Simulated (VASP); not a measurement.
Crystal: LiPrO3.

```
Pr O Li
1.0
     3.79091    0.00000    0.00000
     0.00000    3.79091    0.00000
     0.00000    0.00000    3.79091
Pr O Li
1 3 1
Cartesian
  0.0000 0.0000 0.0000
  0.0000 1.8955 1.8955
  1.8955 0.0000 1.8955
  1.8955 1.8955 0.0000
  1.8955 1.8955 1.8955
```

The cell comes from a database or a generator and needn't be the stable form of this composition.

| Property | Result |
| --- | --- |
| Program | VASP 6.6.1 |
| Task | single point |
| Functional | PBE |
| Potentials or basis | VASP PAW PBE potentials, release 64 (Pr, O, Li_sv) |
| Cutoff | 520 eV |
| k mesh | 7 × 7 × 7 |
| Occupations | fermi-dirac, width 0.05 eV |
| Spin | collinear spin, ferromagnetic start |
| Starting moments | [2.0, 0.0, 0.0, 0.0, 0.0] μB |

On this cell: largest force zero by symmetry; net moment 0.00 μB per cell; band gap on the k mesh none (metal or under the smearing width).

The same run follows on a disturbed copy (atoms moved at random, drawn with an rms of 0.05 Å):

```
Pr O Li
1.0
     3.79091    0.00000    0.00000
     0.00000    3.79091    0.00000
     0.00000    0.00000    3.79091
Pr O Li
1 3 1
Cartesian
  0.0083 0.0043 -0.0005
  0.0397 1.9367 1.8622
  1.9143 0.0110 1.9102
  1.8995 1.8603 0.0222
  1.9243 1.8927 1.8649
```

Problem. What changes?

Solution. The energy (extrapolated to zero smearing) moves by +1.8 meV/atom; largest force 0.537 eV/Å; net moment 0.01 μB per cell; band gap on the k mesh none (metal or under the smearing width).

Forces in eV/Å, atoms in the order of the input:
```
Pr   0.002  0.000  0.022
O   -0.238  0.126 -0.012
O    0.125 -0.134  0.127
O    0.080 -0.092 -0.523
Li   0.031  0.100  0.386
```

Caveats: the magnetic or orbital state may not be the lowest; spin-orbit coupling is left out, which moves the levels of the heavy elements; without U or exact exchange the f levels are misplaced, which can shift volumes.

Of two timed runs behind this (PBE single point; inputs of 5 atoms), the shorter needed 2.2 min of wall time and the longer 17 min, on one MPI rank of Intel Xeon 6975P-C (Granite Rapids). Launch command: `mpirun -np 1 vasp_std > vasp.out`. The hosts were shared, so the times are rough.
